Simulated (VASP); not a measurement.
# AlSi15C16 (a cell with a defect) in VASP: further runs, part 2 of 2

VASP 6.6.1.

### Step 3. Single point, PBE

INCAR reads:

```
SYSTEM = AlSi15C16
PREC     = Accurate       ! precision mode
ENCUT    = 520            ! plane-wave cutoff, eV
EDIFF    = 1E-6           ! SCF threshold, eV
ISMEAR   = -1             ! smearing method
SIGMA    = 0.01           ! smearing width, eV
LREAL    = Auto         
LASPH    = .True.         ! aspherical terms in the spheres
NELM     = 120            ! most SCF steps
ALGO     = Normal         ! electronic algorithm
ISIF     = 2              ! what is computed and relaxed
LWAVE    = .False.        ! write WAVECAR
LCHARG   = .True.         ! write CHGCAR
GGA      = PE             ! functional
LELF     = .True.         ! ELF
LVHAR    = .True.       
NELECT   = 128.0        
NBANDS   = 86             ! bands
GGA_COMPAT= .False.
```

KPOINTS reads:

```
regular mesh
0
Gamma
  1 1 1
  0 0 0
```

POSCAR reads:

```
AlSi15C16
1.0
    6.1879230256      0.0000000581      0.0000000000
   -3.0939615631      5.3588985078      0.0000000000
    0.0000000000      0.0000000000     10.1287833594
Si Al C
15 1 16
Direct
    0.3359790689      0.1674059595      0.9370651010
    0.0012631440     -0.0015474866      0.6857447579
    0.0013309633      0.0045277912      0.1873228630
    0.3357070029      0.6670415013      0.9372304402
    0.1631010938      0.8342009599      0.4401350799
    0.0012840608      0.5013471565      0.6856810070
    0.0009925594      0.5021396455      0.1874750391
    0.8363902261      0.1676856959      0.9371002970
    0.6686877057      0.3406215726      0.4400663841
    0.5021997272      0.0002883055      0.6866684146
    0.5004656803      0.0025587537      0.1893743230
    0.8359674182      0.6675874734      0.9366685960
    0.6695149693      0.8341151267      0.4402073646
    0.5039014656      0.5012442237      0.6857745060
    0.4984880727      0.5016985398      0.1873369258
    0.1665511194      0.3362147189      0.4367981892
    0.3364278493      0.1661383544      0.7503259080
    0.1657530543      0.3371335181      0.2417558804
   -0.0034820856     -0.0073328979      0.5029750288
    0.0015271635      0.0003783650     -0.0000523045
    0.3363006400      0.6660290071      0.7502676231
    0.1656687449      0.8368528077      0.2507025601
   -0.0037817385      0.5068358288      0.5030997996
    0.0010619390      0.5024663954      0.0000860333
    0.8366238236      0.1664739302      0.7501664205
    0.6664210058      0.3376216869      0.2505607515
    0.5015003164      0.0022537681      0.5007003376
    0.5020381670      0.0014798996      0.0013862200
    0.8363915381      0.6663199660      0.7523251300
    0.6666939534      0.8364788510      0.2502808513
    0.5102040071      0.5070937954      0.5029663742
    0.5033690890      0.5020917687     -0.0000580995
```

Potentials or basis: VASP PAW PBE potentials, release 64 (Si, Al, C).

Run with:

```bash
cat potpaw_PBE.64/Si/POTCAR potpaw_PBE.64/Al/POTCAR potpaw_PBE.64/C/POTCAR > POTCAR
mpirun -np 1 vasp_gam > vasp.out
```

OUTCAR:

```text
SYSTEM = AlSi15C16
   PREC = Accurate
   ENCUT = 520
   EDIFF = 1E-6
   ISMEAR = -1
   LREAL = Auto
   LASPH = .True.
   NELM = 120
   ISIF = 2
   GGA = PE
   NELECT = 128.0

 ion  position               nearest neighbor table
   1  0.336  0.167  0.937-  17 1.89  28 1.89  20 1.90  32 1.90   8 3.09   4 3.09  12 3.09  12 3.09
                             4 3.10   8 3.10  10 3.10  15 3.10   3 3.11  11 3.11  14 3.11   2 3.11
   2  0.001  0.998  0.686-  19 1.85  25 1.90  29 1.90  17 1.91   5 3.04  13 3.06   6 3.08  14 3.08
                            10 3.09  10 3.09  12 3.10  16 3.10  14 3.11   6 3.11   8 3.11   1 3.11
   3  0.001  0.005  0.187-  18 1.87  22 1.89  20 1.90  30 1.90  15 3.08   7 3.08   8 3.08  16 3.09
                            11 3.09  11 3.09   1 3.11   7 3.11  15 3.11  12 3.12  13 3.12   5 3.12
   4  0.336  0.667  0.937-  32 1.89  21 1.89  24 1.90  28 1.91  15 3.08   8 3.09   1 3.09  12 3.09
                            12 3.09   1 3.10   8 3.10  10 3.10   7 3.11  14 3.11   6 3.12  11 3.12
   5  0.163  0.834  0.440-  19 1.85  23 1.87  27 1.91  22 1.92   2 3.04  13 3.05   9 3.06   6 3.06
                            10 3.09  16 3.09  16 3.10   7 3.12  11 3.12   3 3.12   9 3.13  13 3.13
   6  0.001  0.501  0.686-  23 1.85  29 1.89  25 1.91  21 1.91   9 3.06   5 3.06   2 3.08  14 3.08
                            16 3.08  10 3.09  10 3.09  12 3.10  14 3.11   8 3.11   2 3.11   4 3.12
   7  0.001  0.502  0.187-  18 1.85  24 1.90  26 1.90  22 1.90  15 3.08   3 3.08  16 3.09  11 3.09
[... 341 lines left out ...]
 [bands above 76 left out]

------------------------ aborting loop because EDIFF is reached ----------------------------------------

  FORCE on cell =-STRESS in cart. coord.  units (eV):
  Direction    XX          YY          ZZ          XY          YZ          ZX
  --------------------------------------------------------------------------------------
  -------------------------------------------------------------------------------------
  Total       33.6577476     32.4234132      3.2286727     -1.0668725     -0.0387292      0.0170359
  in kB      160.5528106    154.6648392     15.4012826     -5.0891517     -0.1847445      0.0812640
  external PRESSURE =     110.2063108 kB  Pullay stress =       0.0000000 kB

 VOLUME and BASIS-vectors are now :
 -----------------------------------------------------------------------------
  energy-cutoff  :      520.00
  volume of cell :      335.88
      direct lattice vectors                 reciprocal lattice vectors
     6.187923026  0.000000058  0.000000000     0.161605112  0.093302757  0.000000000
    -3.093961563  5.358898508  0.000000000    -0.000000002  0.186605511  0.000000000
     0.000000000  0.000000000 10.128783359     0.000000000  0.000000000  0.098728541

 POSITION                                       TOTAL-FORCE (eV/Angst)
 -----------------------------------------------------------------------------------
      1.56107      0.89711      9.49133        -0.119146      0.076909      0.439061
     -3.08136      5.35061      6.94576         0.076553     -0.149708      0.302493
     -0.00577      0.02426      1.89735        -0.099449      0.237530      0.444608
      0.01353      3.57461      9.49300        -0.096272      0.042205      0.416792
     -1.57173      4.47040      4.45803        -0.015396     -0.157126      0.407429
     -1.54320      2.68667      6.94511        -0.036316      0.030133      0.304712
[... 24 lines left out ...]
      1.58817      2.71746      5.09444         0.417800      0.305765     -0.139511
      1.56136      2.69066     10.12819         0.031428     -0.055723     -0.349428
 -----------------------------------------------------------------------------------
    total drift:                               -0.026158     -0.035997     -0.036239

  FREE ENERGIE OF THE ION-ELECTRON SYSTEM (eV)
  ---------------------------------------------------
  free  energy   TOTEN  =      -209.5267366007 eV

  energy  without entropy=     -209.5267366007  energy(sigma->0) =     -209.52673660
```

OSZICAR:

```text
N       E                     dE             d eps       ncg     rms          rms(c)
DAV:   1     0.889129648912E+03    0.88913E+03   -0.65692E+04   172   0.142E+03
DAV:   2    -0.126556019979E+03   -0.10157E+04   -0.93433E+03   264   0.274E+02
DAV:   3    -0.243693415871E+03   -0.11714E+03   -0.11522E+03   208   0.910E+01
DAV:   4    -0.247631140115E+03   -0.39377E+01   -0.39184E+01   208   0.175E+01
DAV:   5    -0.247741042455E+03   -0.10990E+00   -0.10975E+00   216   0.300E+00    0.373E+01
DAV:   6    -0.210716487476E+03    0.37025E+02   -0.12271E+02   194   0.264E+01    0.160E+01
DAV:   7    -0.209638110055E+03    0.10784E+01   -0.10836E+01   208   0.845E+00    0.744E+00
DAV:   8    -0.209522211483E+03    0.11590E+00   -0.75183E-01   200   0.254E+00    0.227E+00
DAV:   9    -0.209521695226E+03    0.51626E-03   -0.12956E-01   208   0.115E+00    0.418E-01
DAV:  10    -0.209525155743E+03   -0.34605E-02   -0.19756E-02   200   0.431E-01    0.261E-01
DAV:  11    -0.209526305966E+03   -0.11502E-02   -0.19925E-03   184   0.148E-01    0.133E-01
DAV:  12    -0.209526685465E+03   -0.37950E-03   -0.62954E-04   208   0.870E-02    0.423E-02
DAV:  13    -0.209526731918E+03   -0.46453E-04   -0.14277E-04   208   0.396E-02    0.136E-02
DAV:  14    -0.209526734687E+03   -0.27695E-05   -0.11544E-05   192   0.106E-02    0.458E-03
DAV:  15    -0.209526735898E+03   -0.12107E-05   -0.15608E-06   128   0.433E-03    0.183E-03
DAV:  16    -0.209526736601E+03   -0.70274E-06   -0.29712E-07   104   0.193E-03
   1 F= -.20952674E+03 E0= -.20952674E+03  d E =-.168535E-11
```

Wall time 63 s (1 thread of Intel Xeon 8481C, shared host); peak memory 0.41 GiB.

What came out:

| Item | Value |
| --- | --- |
| Free energy | -209.5267 eV |
| Largest force | 1.294 eV/Å |

Forces on the atoms (eV/Å):
```
Si  -0.119  0.077  0.439
Si   0.077 -0.150  0.302
Si  -0.099  0.238  0.445
Si  -0.096  0.042  0.417
Si  -0.015 -0.157  0.407
Si  -0.036  0.030  0.305
Si   0.049 -0.022  0.419
Si  -0.093  0.071  0.435
Si   0.178  0.072  0.413
Si   0.101 -0.031  0.414
Si  -0.096  0.076  0.446
Si  -0.098  0.054  0.299
Si   0.179 -0.115  0.358
Si   0.197  0.040  0.300
Si  -0.248 -0.017  0.438
Al   0.114 -0.052  0.472
C   -0.127  0.074 -0.466
C    0.222 -0.123 -1.269
C   -0.068 -0.512 -0.141
C    0.060 -0.035 -0.357
C   -0.155  0.130 -0.435
C    0.227 -0.065 -0.371
C   -0.599  0.341 -0.171
C    0.101 -0.066 -0.364
C   -0.177  0.055 -0.426
C    0.145 -0.177 -0.348
C   -0.087  0.026 -0.504
C    0.068 -0.061 -0.372
C   -0.156  0.078 -0.306
C    0.108 -0.071 -0.290
C    0.418  0.306 -0.140
C    0.031 -0.056 -0.349
```

Levels at points of the mesh, in eV from the Fermi level:
| k point | band 60 | band 61 | band 62 | band 63 | band 64 | band 65 | band 66 | band 67 | band 68 | band 69 |
| --- | --- | --- | --- | --- | --- | --- | --- | --- | --- | --- |
| (0.00, 0.00, 0.00) | -0.98 | -0.94 | -0.55 | -0.29 | -0.27 | 1.34 | 1.36 | 1.39 | 1.66 | 1.67 |

Caveat: the k points lie up to 1.17 Å⁻¹ apart, too coarse for converged energies, forces and pressures; the cell carries a net charge on a neutralising background, which shifts energy and pressure; the cell is charged against a uniform background, so pressure and absolute levels hang on convention.

### Step 4. Single point, PBE, collinear spin

INCAR reads:

```
ALGO = Normal ; EDIFF = 1E-6
ENCUT = 520 ; GGA = PE
GGA_COMPAT = F ; ISIF = 2
ISMEAR = -1 ; ISPIN = 2
LASPH = T ; LCHARG = F
LORBIT = 11 ; LREAL = Auto
LWAVE = F ; MAGMOM = 0 0 0 0 0.01 0 0 0 0.01 0 0 0 0 0 0 0.01 0.02 0.03 0.08 0.01 0.03 0.02 0.19 0.02 0.03 0.02 0.04 0.01 0.05 0.02 0.11 0.02
NBANDS = 90 ; NELM = 200
NUPDOWN = 1.0 ; PREC = Accurate
SIGMA = 0.01
```

KPOINTS reads:

```
k-points
0
Gamma
  1 1 1
```

POSCAR reads:

```
AlSi15C16
1.0
    6.1879230256      0.0000000581      0.0000000000
   -3.0939615631      5.3588985078      0.0000000000
    0.0000000000      0.0000000000     10.1287833594
Si Al C
15 1 16
Direct
    0.3359377212      0.1660974446      0.9380002913
    0.0026486018     -0.0034785018      0.6875989949
   -0.0003617726      0.0052643099      0.1877101318
    0.3364038000      0.6666902064      0.9383964958
    0.1636191673      0.8376058239      0.4393760609
    0.0036342010      0.4972349226      0.6884784763
    0.0001147026      0.5056601271      0.1881522772
    0.8359724209      0.1662583935      0.9382649667
    0.6640788206      0.3362661418      0.4386857145
    0.5029186560     -0.0013434035      0.6879949517
    0.4996258341      0.0040161678      0.1890488489
    0.8374817829      0.6669276681      0.9383694624
    0.6683350802      0.8349993092      0.4398463842
    0.5056280994      0.4987216717      0.6876907426
    0.5003217661      0.5056404436      0.1881785800
    0.1668365856      0.3345748090      0.4375347619
    0.3372550916      0.1644509735      0.7507186657
    0.1651106089      0.3406398144      0.2414479569
   -0.0060541097     -0.0060488279      0.5038940608
    0.0018743102      0.0001686748      0.0004199988
    0.3379957291      0.6645631241      0.7505629303
    0.1651370429      0.8396320873      0.2507605079
   -0.0083429521      0.5105501023      0.5036866555
    0.0017533314      0.5013345318      0.0004655067
    0.8368736025      0.1635572852      0.7507142757
    0.6652222716      0.3390716088      0.2504681045
    0.4990574910      0.0023004818      0.5013921355
    0.5019577077      0.0006812981      0.0015204708
    0.8379844547      0.6638901319      0.7525193892
    0.6661408027      0.8389891700      0.2507975460
    0.5102430074      0.5094502453      0.5043183910
    0.5029629119      0.5010681750     -0.0000242169
```

Run with:

```bash
cat potpaw_PBE.64/Si/POTCAR potpaw_PBE.64/Al/POTCAR potpaw_PBE.64/C/POTCAR > POTCAR
mpirun -np 1 vasp_gam > vasp.out
```

Wall time 2.2 min (1 thread of Intel Xeon 8481C, shared host); peak memory 0.56 GiB.

Results (log left out):

```
Free energy                                           : -218.0598 eV
Pressure                                              : 5.6 GPa
Largest force                                         : 0.806 eV/Å
Net moment                                            : 1.00 μB per cell
Site moments                                          : Si -0.00, +0.00, -0.01 (each value once); Al +0.01; C +0.01, +0.03, +0.07, +0.16, +0.02, +0.04, +0.09 (each value once) μB
Valence electrons inside the program's atomic spheres : Si 1.65, 1.66, 1.64, 1.67 (each value once); Al 0.86; C 2.57, 2.58, 2.59, 2.56 (each value once)
```

Forces on the atoms (eV/Å):
```
Si  -0.148  0.203  0.474
Si   0.121 -0.195  0.328
Si  -0.111  0.516  0.225
Si  -0.072  0.015  0.412
Si   0.308 -0.197 -0.081
Si  -0.141  0.110  0.341
Si   0.164 -0.110  0.098
Si  -0.064  0.130  0.459
Si   0.271 -0.183 -0.068
Si   0.082 -0.075  0.414
Si  -0.099  0.118  0.278
Si  -0.240  0.054  0.187
Si   0.192 -0.161  0.049
Si   0.171  0.001  0.422
Si  -0.485 -0.129  0.067
Al   0.198 -0.144 -0.280
C   -0.187  0.099 -0.443
C    0.325 -0.253 -0.671
C   -0.160 -0.323  0.156
C    0.059 -0.141 -0.307
C   -0.212  0.092 -0.428
C    0.232 -0.120 -0.096
C   -0.625  0.412  0.298
C    0.010 -0.022 -0.256
C   -0.187  0.136 -0.427
C    0.188 -0.226 -0.076
C   -0.084  0.075 -0.408
C    0.061 -0.073 -0.308
C   -0.190  0.155 -0.164
C    0.176 -0.149 -0.094
C    0.292  0.388  0.094
C    0.154 -0.003 -0.197
```

Stress tensor (GPa, compression positive):
```
 9.04  0.47  0.65
 0.47 10.76 -0.29
 0.65 -0.29 -3.03
```

Caveat: the k points lie up to 1.17 Å⁻¹ apart, too coarse for converged energies, forces and pressures; the total moment is fixed, so each spin has its own Fermi level and the state may be an excited one.
